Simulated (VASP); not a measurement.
# MnNi3 (Pm-3m) in VASP: single point with PBEsol

Aim: the single point of MnNi3 with PBEsol.

Program: VASP 6.6.1. These are calculated values, not measurements. Logs are shortened: lines on timing, memory, paths and dates and some standing lists are left out, and cuts for length are marked.

## (1) The cell of the first run

The structure is cubic, space group Pm-3m (No. 221). Conventional cell: a = 3.593 Å, b = 3.593 Å, c = 3.593 Å, α = 90.00°, β = 90.00°, γ = 90.00°. Mn (site symmetry m-3m) has 12 Ni at 2.54 Å within 3.4 Å. Ni (site symmetry 4/mmm) has 4 Mn at 2.54 Å and 8 Ni at 2.54 Å within 3.4 Å.

## (2) Single point, PBEsol, collinear spin, ferromagnetic start

File INCAR:

```
PREC = Accurate ; ENCUT = 600
EDIFF = 1E-6 ; ISMEAR = 0
SIGMA = 0.05 ; LREAL = F
LASPH = T ; NELM = 200
ALGO = Normal ; ISIF = 2
LWAVE = F ; LCHARG = F
ISPIN = 2 ; MAGMOM = 4 2 2 2
LORBIT = 11 ; LMAXMIX = 4
GGA = PS ; NBANDS = 34
GGA_COMPAT = F
```

File KPOINTS:

```
Automatic mesh
0
Gamma
  12 12 12
```

File POSCAR:

```
MnNi3
1.0
    3.5930000000      0.0000000000      0.0000000000
    0.0000000000      3.5930000000      0.0000000000
    0.0000000000      0.0000000000      3.5930000000
Mn Ni
1 3
Direct
    0.0000000000      0.0000000000      0.0000000000
    0.0000000000      0.5000000000      0.5000000000
    0.5000000000      0.0000000000      0.5000000000
    0.5000000000      0.5000000000      0.0000000000
```

Potentials or basis: VASP PAW PBE potentials, release 64 (Mn_pv, Ni).

The run is started by

```console
$ cat potpaw_PBE.64/Mn_pv/POTCAR potpaw_PBE.64/Ni/POTCAR > POTCAR
$ mpirun -np 1 vasp_std > vasp.out
```

OUTCAR:

```text
PREC = Accurate
   ENCUT = 600
   EDIFF = 1E-6
   ISMEAR = 0
   LREAL = F
   LASPH = T
   NELM = 200
   ISIF = 2
   ISPIN = 2
   LORBIT = 11
   GGA = PS

 ion  position               nearest neighbor table
   1  0.000  0.000  0.000-   2 2.54   3 2.54   4 2.54   2 2.54   3 2.54   2 2.54   4 2.54   2 2.54
                             3 2.54   4 2.54   3 2.54   4 2.54
   2  0.000  0.500  0.500-   1 2.54   3 2.54   4 2.54   1 2.54   4 2.54   1 2.54   3 2.54   1 2.54
                             3 2.54   4 2.54   4 2.54   3 2.54
   3  0.500  0.000  0.500-   1 2.54   2 2.54   4 2.54   1 2.54   4 2.54   2 2.54   4 2.54   4 2.54
                             1 2.54   2 2.54   1 2.54   2 2.54
   4  0.500  0.500  0.000-   1 2.54   2 2.54   3 2.54   2 2.54   3 2.54   1 2.54   3 2.54   3 2.54
                             1 2.54   2 2.54   2 2.54   1 2.54

  LATTYP: Found a simple cubic cell.
 ALAT       =     3.5930000000

  Lattice vectors:

 A1 = (   3.5930000000,   0.0000000000,   0.0000000000)
 A2 = (   0.0000000000,   3.5930000000,   0.0000000000)
 A3 = (   0.0000000000,   0.0000000000,   3.5930000000)

Analysis of symmetry for initial positions (statically):
=====================================================================
 Subroutine PRICEL returns:
 Original cell was already a primitive cell.

 Routine SETGRP: Setting up the symmetry group for a
 simple cubic supercell.

 Subroutine GETGRP returns: Found 48 space group operations
 (whereof 48 operations were pure point group operations)
 out of a pool of 48 trial point group operations.

The static configuration has the point symmetry O_h .

Analysis of symmetry for dynamics (positions and initial velocities):
=====================================================================
 Subroutine PRICEL returns:
 Original cell was already a primitive cell.

 Routine SETGRP: Setting up the symmetry group for a
 simple cubic supercell.

 Subroutine GETGRP returns: Found 48 space group operations
 (whereof 48 operations were pure point group operations)
 out of a pool of 48 trial point group operations.

The dynamic configuration has the point symmetry O_h .

Analysis of structural, dynamic, and magnetic symmetry:
=====================================================================
 Subroutine PRICEL returns:
 Original cell was already a primitive cell.

 Routine SETGRP: Setting up the symmetry group for a
 simple cubic supercell.

 Subroutine GETGRP returns: Found 48 space group operations
 (whereof 48 operations were pure point group operations)
 out of a pool of 48 trial point group operations.

The overall configuration has the point symmetry O_h .

 Subroutine INISYM returns: Found 48 space group operations
 (whereof 48 operations are pure point group operations),
 and found     1 'primitive' translations

----------------------------------------------------------------------------------------

                                     Primitive cell

  volume of cell :      46.3844

  direct lattice vectors                    reciprocal lattice vectors
     3.593000000  0.000000000  0.000000000     0.278318954  0.000000000  0.000000000
     0.000000000  3.593000000  0.000000000     0.000000000  0.278318954  0.000000000
     0.000000000  0.000000000  3.593000000     0.000000000  0.000000000  0.278318954

  length of vectors
     3.593000000  3.593000000  3.593000000     0.278318954  0.278318954  0.278318954

  position of ions in fractional coordinates (direct lattice)
     0.000000000  0.000000000  0.000000000
     0.000000000  0.500000000  0.500000000
     0.500000000  0.000000000  0.500000000
     0.500000000  0.500000000  0.000000000

  ion indices of the primitive-cell ions
   primitive index   ion index
                 1           1
                 2           2
                 3           3
                 4           4

----------------------------------------------------------------------------------------

 KPOINTS: Automatic mesh

Automatic generation of k-mesh.
 Grid dimensions read from file:
 generate k-points for:   12   12   12

 Generating k-lattice:

  Cartesian coordinates                     Fractional coordinates (reciprocal lattice)
     0.023193246  0.000000000  0.000000000     0.083333333  0.000000000  0.000000000
     0.000000000  0.023193246  0.000000000     0.000000000  0.083333333  0.000000000
     0.000000000  0.000000000  0.023193246     0.000000000  0.000000000  0.083333333

  Length of vectors
     0.023193246  0.023193246  0.023193246

  Shift w.r.t. Gamma in fractional coordinates (k-lattice)
     0.000000000  0.000000000  0.000000000

 Subroutine IBZKPT returns following result:
 ===========================================

 Found     84 irreducible k-points:

 Following reciprocal coordinates:
            Coordinates               Weight
  0.000000  0.000000  0.000000      1.000000
  0.083333  0.000000  0.000000      6.000000
  0.166667  0.000000  0.000000      6.000000
  0.250000  0.000000  0.000000      6.000000
  0.333333  0.000000  0.000000      6.000000
  0.416667  0.000000  0.000000      6.000000
[... 16 lines left out ...]
  0.333333  0.333333  0.000000     12.000000
  0.416667  0.333333  0.000000     24.000000
 [... further k-points ...]
   k-points           NKPTS =     84   k-points in BZ     NKDIM =     84   number of bands    NBANDS=     34
   number of dos      NEDOS =    301   number of ions     NIONS =      4
   total plane-waves  NPLWV =  27000
   dimension x,y,z NGX =    30 NGY =   30 NGZ =   30
   dimension x,y,z NGXF=    60 NGYF=   60 NGZF=   60
   ions per type =               1   3
   NGX,Y,Z   is equivalent  to a cutoff of  13.88, 13.88, 13.88 a.u.
   NGXF,Y,Z  is equivalent  to a cutoff of  27.76, 27.76, 27.76 a.u.
 SYSTEM =  unknown system
   PREC   = accura    normal or accurate (medium, high low for compatibility)
   ISTART =      0    job   : 0-new  1-cont  2-samecut
   ICHARG =      2    charge: 1-file 2-atom 10-const
   ISPIN  =      2    spin polarized calculation?
   LNONCOLLINEAR =      F non collinear calculations
   LSORBIT =      F    spin-orbit coupling
   LASPH  =      T    aspherical Exc in radial PAW
   ENCUT  =  600.0 eV  44.10 Ry    6.64 a.u.   7.18  7.18  7.18*2*pi/ulx,y,z
   NELM   =    200;   NELMIN=  2; NELMDL= -5     # of ELM steps
   EDIFF  = 0.1E-05   stopping-criterion for ELM
   LREAL  =      F    real-space projection
   EDIFFG = 0.1E-04   stopping-criterion for IOM
   NSW    =      0    number of steps for IOM
   IBRION =     -1    ionic relax: 0-MD 1-quasi-New 2-CG
   NFREE  =      0    steps in history (QN), initial steepest desc. (CG)
   ISIF   =      2    stress and relaxation
   ISYM   =      2    0-nonsym 1-usesym 2-fastsym
   POTIM  = 0.5000    time-step for ionic-motion
   TEBEG  =    0.0;   TEEND  =   0.0 temperature during run
   PSTRESS=    0.0 pullay stress
   NELECT =      43.0000    total number of electrons
   NUPDOWN=      -1.0000    fix difference up-down
   EMIN   =  10.00;   EMAX   =-10.00  energy-range for DOS
   EFERMI =   0.00;   METHOD = LEGACY
   ISMEAR =     0;   SIGMA  =   0.05  broadening in eV -4-tet -1-fermi 0-gaus
   EFERMI_NEDOS =   21; number of points for ismear=-14 and -15
   IALGO  =     38    algorithm
   IMIX   =      4    mixing-type and parameters
     AMIX     =   0.40;   BMIX     =  1.00
     AMIX_MAG =   1.60;   BMIX_MAG =  1.00
  volume/ion in A,a.u.               =      11.60        78.25
  Fermi-wavevector in a.u.,A,eV,Ry     =   1.596273  3.016518 34.668824  2.548087
  Thomas-Fermi vector in A             =   2.694061
   LORBIT       =     11    0 simple, 1 ext, 2 COOP (PROOUT), +10 PAW based schemes
   GGA     = PS    functional components
   LHFCALC =     F    Hartree Fock is set to
   AEXX    =    0.0000 exact exchange contribution
   IVDW    =     0    specifies the selected vdW correction
   LEPSILON=     F    determine dielectric tensor
   LRPA    =     F    only Hartree local field effects (RPA)
 spin polarized calculation
 Gauss-broadening in eV      SIGMA  =   0.05
  energy-cutoff  :      600.00
  volume of cell :       46.38
 maximum number of plane-waves:      1568
 NGX is ok and might be reduce to    30
   NGX = 15   NGY = 15   NGZ = 15

 number of electron      43.0000000 magnetization      10.0000000

 number of electron      43.0000038 magnetization       4.9143308

 Free energy of the ion-electron system (eV)
  ---------------------------------------------------
  ext. energy  EPLUGINS =         0.00000000
  ---------------------------------------------------
  free energy    TOTEN  =       -28.31246678 eV

  energy without entropy =      -28.30774733  energy(sigma->0) =      -28.31010706

 E-fermi :   8.5995     XC(G=0): -13.2029

 val. band max:        8.5976648224   @ k =   0.3333   0.2500   0.0000
 cond. band min:       8.6018289314   @ k =   0.4167   0.3333   0.1667
 fundamental gap:      0.0041641090
 Fermi energy:         8.5994559815

 spin component 1

 k-point     1 :       0.0000    0.0000    0.0000
  band No.  band energies     occupation
      1     -40.5220      1.00000
      2     -40.5220      1.00000
      3     -40.5220      1.00000
      4       0.0085      1.00000
      5       3.9302      1.00000
      6       3.9302      1.00000
[... 25 lines left out ...]
     32      22.3665      0.00000
     33      22.3665      0.00000

 k-point     2 :       0.0833    0.0000    0.0000
  band No.  band energies     occupation
      1     -40.5225      1.00000
      2     -40.5220      1.00000
      3     -40.5220      1.00000
      4       0.0965      1.00000
      5       3.9564      1.00000
      6       3.9757      1.00000
[... 25 lines left out ...]
     32      22.1384      0.00000
     33      22.1384      0.00000
[... 754 lines left out ...]
     32      21.0953      0.00000
     33      21.7766      0.00000

 k-point    24 :       0.4167    0.3333    0.0000
  band No.  band energies     occupation
      1     -40.5280      1.00000
      2     -40.5267      1.00000
      3     -40.5222      1.00000
      4       3.1373      1.00000
      5       4.3108      1.00000
      6       4.9529      1.00000
[... 25 lines left out ...]
     32      21.2319      0.00000
     33      22.2050      0.00000

 [... further k-points ...]

 spin component 2

 k-point     1 :       0.0000    0.0000    0.0000
  band No.  band energies     occupation
      1     -37.0467      1.00000
      2     -37.0467      1.00000
      3     -37.0467      1.00000
      4       0.1679      1.00000
      5       4.7949      1.00000
      6       4.8507      1.00000
[... 25 lines left out ...]
     32      22.3958      0.00000
     33      22.3958      0.00000

 k-point     2 :       0.0833    0.0000    0.0000
  band No.  band energies     occupation
      1     -37.0473      1.00000
      2     -37.0467      1.00000
      3     -37.0467      1.00000
      4       0.2559      1.00000
      5       4.8147      1.00000
      6       4.8710      1.00000
[... 25 lines left out ...]
     32      22.2421      0.00000
     33      22.2421      0.00000
[... 754 lines left out ...]
     32      21.3427      0.00000
     33      22.3859      0.00000

 k-point    24 :       0.4167    0.3333    0.0000
  band No.  band energies     occupation
      1     -37.0545      1.00000
      2     -37.0528      1.00000
      3     -37.0469      1.00000
      4       3.3549      1.00000
      5       4.6946      1.00000
      6       5.5279      1.00000
[... 25 lines left out ...]
     32      21.7111      0.00000
     33      22.6615      0.00000

 [... further k-points ...]

 [bands above 33 left out]

------------------------ aborting loop because EDIFF is reached ----------------------------------------

  FORCE on cell =-STRESS in cart. coord.  units (eV):
  Direction    XX          YY          ZZ          XY          YZ          ZX
  --------------------------------------------------------------------------------------
  -------------------------------------------------------------------------------------
  Total       -3.5743397     -3.5743397     -3.5743397      0.0000000      0.0000000     -0.0000000
  in kB     -123.4624103   -123.4624103   -123.4624103      0.0000000      0.0000000     -0.0000000
  external PRESSURE =    -123.4624103 kB  Pullay stress =       0.0000000 kB

 VOLUME and BASIS-vectors are now :
 -----------------------------------------------------------------------------
  energy-cutoff  :      600.00
  volume of cell :       46.38
      direct lattice vectors                 reciprocal lattice vectors
     3.593000000  0.000000000  0.000000000     0.278318954  0.000000000  0.000000000
     0.000000000  3.593000000  0.000000000     0.000000000  0.278318954  0.000000000
     0.000000000  0.000000000  3.593000000     0.000000000  0.000000000  0.278318954

 POSITION                                       TOTAL-FORCE (eV/Angst)
 -----------------------------------------------------------------------------------
      0.00000      0.00000      0.00000         0.000000      0.000000      0.000000
      0.00000      1.79650      1.79650         0.000000      0.000000      0.000000
      1.79650      0.00000      1.79650         0.000000      0.000000      0.000000
      1.79650      1.79650      0.00000         0.000000      0.000000      0.000000
 -----------------------------------------------------------------------------------
    total drift:                                0.000000      0.000000     -0.000000

  FREE ENERGIE OF THE ION-ELECTRON SYSTEM (eV)
  ---------------------------------------------------
  free  energy   TOTEN  =       -28.3124667821 eV

  energy  without entropy=      -28.3077473343  energy(sigma->0) =      -28.31010706

 total charge

# of ion       s       p       d       tot
------------------------------------------
    1        0.355   6.286   5.000  11.642
    2        0.497   0.485   8.311   9.293
    3        0.497   0.485   8.311   9.293
    4        0.497   0.485   8.311   9.293
--------------------------------------------------
tot          1.847   7.740  29.934  39.521

 magnetization (x)

# of ion       s       p       d       tot
------------------------------------------
    1        0.014   0.017   3.248   3.279
    2       -0.020  -0.030   0.583   0.533
    3       -0.020  -0.030   0.583   0.533
    4       -0.020  -0.030   0.583   0.533
--------------------------------------------------
tot         -0.045  -0.072   4.996   4.878
```

Run time: 9.8 min. Hardware: 1 thread of Intel Xeon 8259CL, shared host; peak memory 0.36 GiB.

What came out:

```
Free energy                                           : -28.3125 eV
Pressure                                              : -12.3 GPa
Net moment                                            : 4.91 μB per cell
Site moments                                          : Mn +3.28; Ni +0.53 μB
Valence electrons inside the program's atomic spheres : Mn 11.64; Ni 9.29
```

Caveat: the cell stands under tension; the PAW data sets were made with another functional, which shifts forces and pressure a little.
